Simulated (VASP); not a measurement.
# CsCdN3O6 with PBE: from relaxation to properties, part 2 of 7

What structure does CsCdN3O6 take at this level, and what are its properties? The start is a cell from a database of measured crystal structures.

VASP 6.6.1; PBE; plane waves and PAW (Cs_sv, Cd, O, N).

Still holding for the runs below: The k-mesh is coarse for a metal.

So far. Step 2 (Full relaxation (PBE)): It ends with a largest force of 0.009 eV/Å and a pressure of -0.02 GPa. The volume lies +27.8 % from that of the database's start. That is far more than a functional's usual error.

The database entry behind the starting cell is an old determination (1935), so it need not match the best structure at ambient conditions.

## 3. Second relaxation

A relaxation keeps the plane waves of the cell it began with, so it is repeated from the new cell, on a basis made for it.

The input, INCAR:

```
SYSTEM = CsCdN3O6
PREC = Accurate
ENCUT = 520
EDIFF = 1E-06
NELM = 100
ISMEAR = -1
SIGMA = 0.05
LREAL = .FALSE.
ALGO = Normal
GGA = PE
NBANDS = 47
LORBIT = 11
LWAVE = .FALSE.
LCHARG = .FALSE.
KPAR = 4
IBRION = 2
NSW = 60
ISIF = 3
EDIFFG = -0.01
```

The input, POSCAR:

```
CsCdN3O6
1.0
    5.8495189303      0.0000000000      0.0000000000
    0.0000000000      5.8495189303      0.0000000000
    0.0000000000      0.0000000000      5.8495189303
Cs Cd O N
1 1 6 3
Direct
    0.0000000000      0.0000000000      0.0000000000
    0.5000000000      0.5000000000      0.5000000000
    0.7130246486      0.5000000000      0.0000000000
    0.2869753514      0.5000000000      0.0000000000
    0.5000000000      0.0000000000      0.7130246486
    0.5000000000      0.0000000000      0.2869753514
    0.0000000000      0.7130246486      0.5000000000
    0.0000000000      0.2869753514      0.5000000000
    0.5000000000      0.5000000000      0.0000000000
    0.5000000000      0.0000000000      0.5000000000
    0.0000000000      0.5000000000      0.5000000000
```

The input, KPOINTS:

```
Automatic mesh
0
Gamma
4 4 4
0 0 0
```

PAW data sets: Cs_sv, Cd, O and N (PBE family, release 64).

Started as:

```bash
> mpirun -np 4 vasp_std
```

What it wrote:

```text
[... set-up lines as in an earlier step ...]
 entering main loop
       N       E                     dE             d eps       ncg     rms          rms(c)
DAV:   1     0.528519356012E+03    0.52852E+03   -0.37234E+04  1034   0.141E+03
DAV:   2    -0.935153346610E+01   -0.53787E+03   -0.52451E+03  1288   0.331E+02
DAV:   3    -0.536080757228E+02   -0.44257E+02   -0.43641E+02  1284   0.991E+01
DAV:   4    -0.543399128097E+02   -0.73184E+00   -0.71293E+00  1199   0.128E+01
DAV:   5    -0.543615173420E+02   -0.21605E-01   -0.21504E-01  1233   0.175E+00    0.138E+01
DAV:   6    -0.517569594368E+02    0.26046E+01   -0.10197E+01  1324   0.192E+01    0.692E+00
DAV:   7    -0.515314561743E+02    0.22550E+00   -0.13599E+00  1205   0.716E+00    0.388E+00
DAV:   8    -0.514890732777E+02    0.42383E-01   -0.28626E-01  1189   0.278E+00    0.148E+00
DAV:   9    -0.514874371264E+02    0.16362E-02   -0.24933E-02  1245   0.929E-01    0.621E-01
DAV:  10    -0.514883511741E+02   -0.91405E-03   -0.62303E-03  1269   0.395E-01    0.167E-01
DAV:  11    -0.514884262657E+02   -0.75092E-04   -0.82863E-04  1231   0.154E-01    0.557E-02
DAV:  12    -0.514884740919E+02   -0.47826E-04   -0.15520E-04  1188   0.725E-02    0.163E-02
DAV:  13    -0.514884906842E+02   -0.16592E-04   -0.20580E-05  1176   0.234E-02    0.793E-03
DAV:  14    -0.514884917982E+02   -0.11141E-05   -0.20883E-06   868   0.793E-03    0.153E-03
DAV:  15    -0.514884920821E+02   -0.28385E-06   -0.31387E-07   734   0.310E-03
   1 F= -.51488492E+02 E0= -.51350447E+02  d E =-.514885E+02
 curvature:   0.00 expect dE= 0.000E+00 dE for cont linesearch  0.000E+00
 trial: gam= 0.00000 g(F)=  0.646E-03 g(S)=  0.377E-01 ort = 0.000E+00 (trialstep = 0.100E+01)
 search vector abs. value=  0.384E-01
 bond charge predicted
       N       E                     dE             d eps       ncg     rms          rms(c)
DAV:   1    -0.517621202088E+02   -0.27363E+00   -0.58971E+00  1118   0.140E+01    0.352E+00
DAV:   2    -0.515386393199E+02    0.22348E+00   -0.65387E-01  1132   0.483E+00    0.101E+00
DAV:   3    -0.515159924055E+02    0.22647E-01   -0.80990E-02  1247   0.152E+00    0.567E-01
DAV:   4    -0.515141469846E+02    0.18454E-02   -0.58820E-03  1150   0.422E-01    0.314E-01
DAV:   5    -0.515135013533E+02    0.64563E-03   -0.19056E-03  1174   0.209E-01    0.768E-02
DAV:   6    -0.515134786685E+02    0.22685E-04   -0.21015E-04  1241   0.753E-02    0.349E-02
DAV:   7    -0.515134721566E+02    0.65119E-05   -0.22678E-05  1239   0.285E-02    0.164E-02
DAV:   8    -0.515134685461E+02    0.36105E-05   -0.15993E-05  1247   0.193E-02    0.471E-03
DAV:   9    -0.515134688533E+02   -0.30721E-06   -0.19196E-06   904   0.901E-03
   2 F= -.51513469E+02 E0= -.51372311E+02  d E =-.249768E-01
[... from here on, the cycles between the ionic steps are left out ...]
   3 F= -.51516159E+02 E0= -.51373625E+02  d E =-.276664E-01
   4 F= -.51525256E+02 E0= -.51381769E+02  d E =-.909735E-02
   5 F= -.51549717E+02 E0= -.51403455E+02  d E =-.335589E-01
   6 F= -.51585161E+02 E0= -.51433748E+02  d E =-.690029E-01
   7 F= -.51595845E+02 E0= -.51435793E+02  d E =-.796861E-01
   8 F= -.51601855E+02 E0= -.51444830E+02  d E =-.856967E-01
   9 F= -.51601842E+02 E0= -.51444579E+02  d E =-.856834E-01
 curvature:  -2.43 expect dE=-0.712E-02 dE for cont linesearch -0.102E-04
 ZBRENT: accuracy reached
 trial: gam= 0.15493 g(F)=  0.204E-02 g(S)=  0.890E-03 ort =-0.159E-02 (trialstep = 0.303E+00)
 search vector abs. value=  0.169E-01
 bond charge predicted
       N       E                     dE             d eps       ncg     rms          rms(c)
DAV:   1    -0.516124789736E+02   -0.10637E-01   -0.24705E-01  1167   0.281E+00    0.702E-01
DAV:   2    -0.516032523738E+02    0.92266E-02   -0.27592E-02  1160   0.907E-01    0.201E-01
DAV:   3    -0.516023401584E+02    0.91222E-03   -0.32688E-03  1254   0.285E-01    0.106E-01
DAV:   4    -0.516022672108E+02    0.72948E-04   -0.22243E-04  1122   0.782E-02    0.602E-02
DAV:   5    -0.516022378263E+02    0.29385E-04   -0.63578E-05  1167   0.373E-02    0.204E-02
DAV:   6    -0.516022336994E+02    0.41269E-05   -0.10427E-05  1194   0.160E-02    0.733E-03
DAV:   7    -0.516022325729E+02    0.11265E-05   -0.10424E-06   671   0.666E-03    0.331E-03
DAV:   8    -0.516022316629E+02    0.90999E-06   -0.55436E-07   692   0.415E-03
  10 F= -.51602232E+02 E0= -.51444477E+02  d E =-.389744E-03
 trial-energy change:   -0.000390  1 .order   -0.000375   -0.000814    0.000064
 step:   0.2832(harm=  0.2813)  dis= 0.00063  next Energy=   -51.602234 (dE=-0.392E-03)
 reached required accuracy - stopping structural energy minimisation
```

It took 2.8 min on 4 MPI ranks of Intel Xeon 6975P-C (Granite Rapids), shared host; peak memory 1.6 GiB.

Parts of OUTCAR (step 3):

```text
  LATTYP: Found a simple cubic cell.
 ALAT       =     5.8495189303

The static configuration has the point symmetry T_h .

 Found     11 irreducible k-points:

   dimension x,y,z NGX =    48 NGY =   48 NGZ =   48
   dimension x,y,z NGXF=    96 NGYF=   96 NGZF=   96

   ENCUT  =  520.0 eV  38.22 Ry    6.18 a.u.  10.88 10.88 10.88*2*pi/ulx,y,z

   NELECT =      72.0000    total number of electrons

 E-fermi :   1.7528

 k-point     1 :       0.0000    0.0000    0.0000
  band No.  band energies     occupation
    ...
     33      -3.8760      2.00000
     34      -1.1222      2.00000
     35       1.7099      1.40461
     36       1.7099      1.40461
     37       1.7099      1.40461
     38       1.8960      0.10780
     39       1.8960      0.10780
     40       1.8960      0.10780
     41       3.0225      0.00000
     42       3.3428      0.00000
    ...

 k-point     2 :       0.2500    0.0000    0.0000
  band No.  band energies     occupation
    ...
     33      -3.8810      2.00000
     34      -0.8745      2.00000
     35       1.6767      1.64174
     36       1.7189      1.32656
     37       1.7544      0.98360
     38       1.8217      0.40258
     39       1.8618      0.20298
     40       1.8835      0.13655
     41       2.7989      0.00000
     42       3.4310      0.00000
    ...

  Total       -0.0081335     -0.0081335     -0.0081335      0.0000000      0.0000000     -0.0000000
  in kB       -0.0574671     -0.0574671     -0.0574671      0.0000000      0.0000000     -0.0000000
  external PRESSURE =      -0.0574671 kB  Pullay stress =       0.0000000 kB

  energy-cutoff  :      520.00
  volume of cell :      226.76
      direct lattice vectors                 reciprocal lattice vectors
     6.098030053  0.000000000 -0.000000000     0.163987385  0.000000000 -0.000000000
    -0.000000000  6.098030053  0.000000000    -0.000000000  0.163987385 -0.000000000
     0.000000000  0.000000000  6.098030053     0.000000000 -0.000000000  0.163987385

 POSITION                                       TOTAL-FORCE (eV/Angst)
 -----------------------------------------------------------------------------------
     -0.00000      6.09803      0.00000        -0.000000      0.000000      0.000000
      3.04902      3.04902      3.04902         0.000000      0.000000      0.000000
      4.29251      3.04902     -0.00000         0.006836      0.000000     -0.000000
      1.80552      3.04902      0.00000        -0.006836      0.000000      0.000000
      3.04902      0.00000      4.29251         0.000000      0.000000      0.006836
      3.04902      0.00000      1.80552        -0.000000      0.000000     -0.006836
     -0.00000      4.29251      3.04902        -0.000000      0.006836      0.000000
     -0.00000      1.80552      3.04902         0.000000     -0.006836     -0.000000
      3.04902      3.04902     -0.00000         0.000000      0.000000      0.000000
      3.04902      0.00000      3.04902        -0.000000      0.000000      0.000000
     -0.00000      3.04902      3.04902        -0.000000      0.000000      0.000000
 -----------------------------------------------------------------------------------
    total drift:                                0.000000     -0.000000     -0.000000

  FREE ENERGIE OF THE ION-ELECTRON SYSTEM (eV)
  ---------------------------------------------------
  free  energy   TOTEN  =       -51.6022316629 eV

  energy  without entropy=      -51.2867231639  energy(sigma->0) =      -51.44447741

 total charge
# of ion       s       p       d       tot
------------------------------------------
    1        1.833   4.713   0.013   6.558
    2        0.780   0.022   9.523  10.325
    3        1.606   3.375   0.000   4.980
    4        1.606   3.375   0.000   4.980
    5        1.606   3.375   0.000   4.980
    6        1.606   3.375   0.000   4.980
    7        1.606   3.375   0.000   4.980
    8        1.606   3.375   0.000   4.980
    9        1.184   2.625   0.000   3.809
   10        1.184   2.625   0.000   3.809
   11        1.184   2.625   0.000   3.809
--------------------------------------------------
tot         15.798  32.860   9.535  58.192

[... 4 parts as in an earlier step ...]

[... 6 further parts left out ...]
```

CONTCAR:

```
CsCdN3O6
   1.00000000000000
     6.0980300532352230    0.0000000000000000   -0.0000000000000000
    -0.0000000000000000    6.0980300532352230    0.0000000000000000
     0.0000000000000000    0.0000000000000000    6.0980300532352230
  Cs              Cd              O               N
     1     1     6     3
Direct
     0.0000000000000000    1.0000000000000000    0.0000000000000000
     0.5000000000000000    0.5000000000000000    0.5000000000000000
     0.7039170153330285    0.5000000000000000    0.0000000000000000
     0.2960829846669715    0.5000000000000000    0.0000000000000000
     0.5000000000000000    0.0000000000000000    0.7039170153330285
     0.5000000000000000    0.0000000000000000    0.2960829846669715
     0.0000000000000000    0.7039170153330285    0.5000000000000000
     0.0000000000000000    0.2960829846669715    0.5000000000000000
     0.5000000000000000    0.5000000000000000    0.0000000000000000
     0.5000000000000000    0.0000000000000000    0.5000000000000000
     0.0000000000000000    0.5000000000000000    0.5000000000000000
```

Relaxation path:

```csv
step,energy less that of the first step (eV),largest force (eV/Å),pressure (GPa),volume (Å³)
1,0.0000,0.0473,1.36,200.15
2,-0.0250,0.4833,0.18,204.65
3,-0.0277,0.6741,-0.32,206.72
4,-0.0368,0.6396,-0.31,207.76
5,-0.0612,0.5304,-0.24,210.91
6,-0.0967,0.2880,-0.09,217.31
7,-0.1074,0.2927,0.32,230.49
8,-0.1134,0.0670,0.17,225.37
9,-0.1133,0.0839,0.18,225.76
10,-0.1137,0.0068,-0.01,226.76
```

```csv
"conventional cell, symmetrised",before,after,change
a (Å),5.850,6.098,+4.2 %
b (Å),5.850,6.098,+4.2 %
c (Å),5.850,6.098,+4.2 %
volume (Å³/atom),18.20,20.61,+13.3 %
```

The atoms that moved most (Å, as changes of fractional coordinates times the final cell):

```
atom      dx      dy      dz  length
  O3  -0.056   0.000   0.000   0.056
  O5   0.000   0.000  -0.056   0.056
  O7   0.000  -0.056   0.000   0.056
  O4   0.056   0.000   0.000   0.056
  O6   0.000   0.000   0.056   0.056
  O8   0.000   0.056   0.000   0.056
```

Final coordinates:

```
Cs Cd O N
1.0
     6.09803    0.00000    0.00000
     0.00000    6.09803    0.00000
     0.00000    0.00000    6.09803
Cs Cd O N
1 1 6 3
Direct
  0.00000 0.00000 0.00000
  0.50000 0.50000 0.50000
  0.70392 0.50000 0.00000
  0.29608 0.50000 0.00000
  0.50000 0.00000 0.70392
  0.50000 0.00000 0.29608
  0.00000 0.70392 0.50000
  0.00000 0.29608 0.50000
  0.50000 0.50000 0.00000
  0.50000 0.00000 0.50000
  0.00000 0.50000 0.50000
```

Numbers from this step:

```yaml
free_energy_toten: -51.6022 eV
energy_at_zero_smearing: -51.4445 eV
fermi_energy: 1.753 eV
pressure: -0.005747 GPa
scf_cycles_over_all_ionic_steps: 94
```

It ends with a largest force of 0.007 eV/Å and a pressure of -0.01 GPa.

[end of part 2 of 7]

[Lines on the potential files, build, host, timing and source positions are cut from VASP's logs without a mark.]

[Logs are printed without paths, hosts, clocks, repeated set-up lines and the standing remarks that a program may print on its own settings, such as how far it seeks lower states.]

[Hosts, paths, dates, database ids (printed as entryN), source tags and the programs' standing remarks are cut or masked in the printed files.]

[A measured line is paired with the nearest computed mode of its activity, which favours agreement.]

[In band tables of VASP the shares of atoms and orbitals are scaled to a sum of 1 inside the atoms' spheres.]
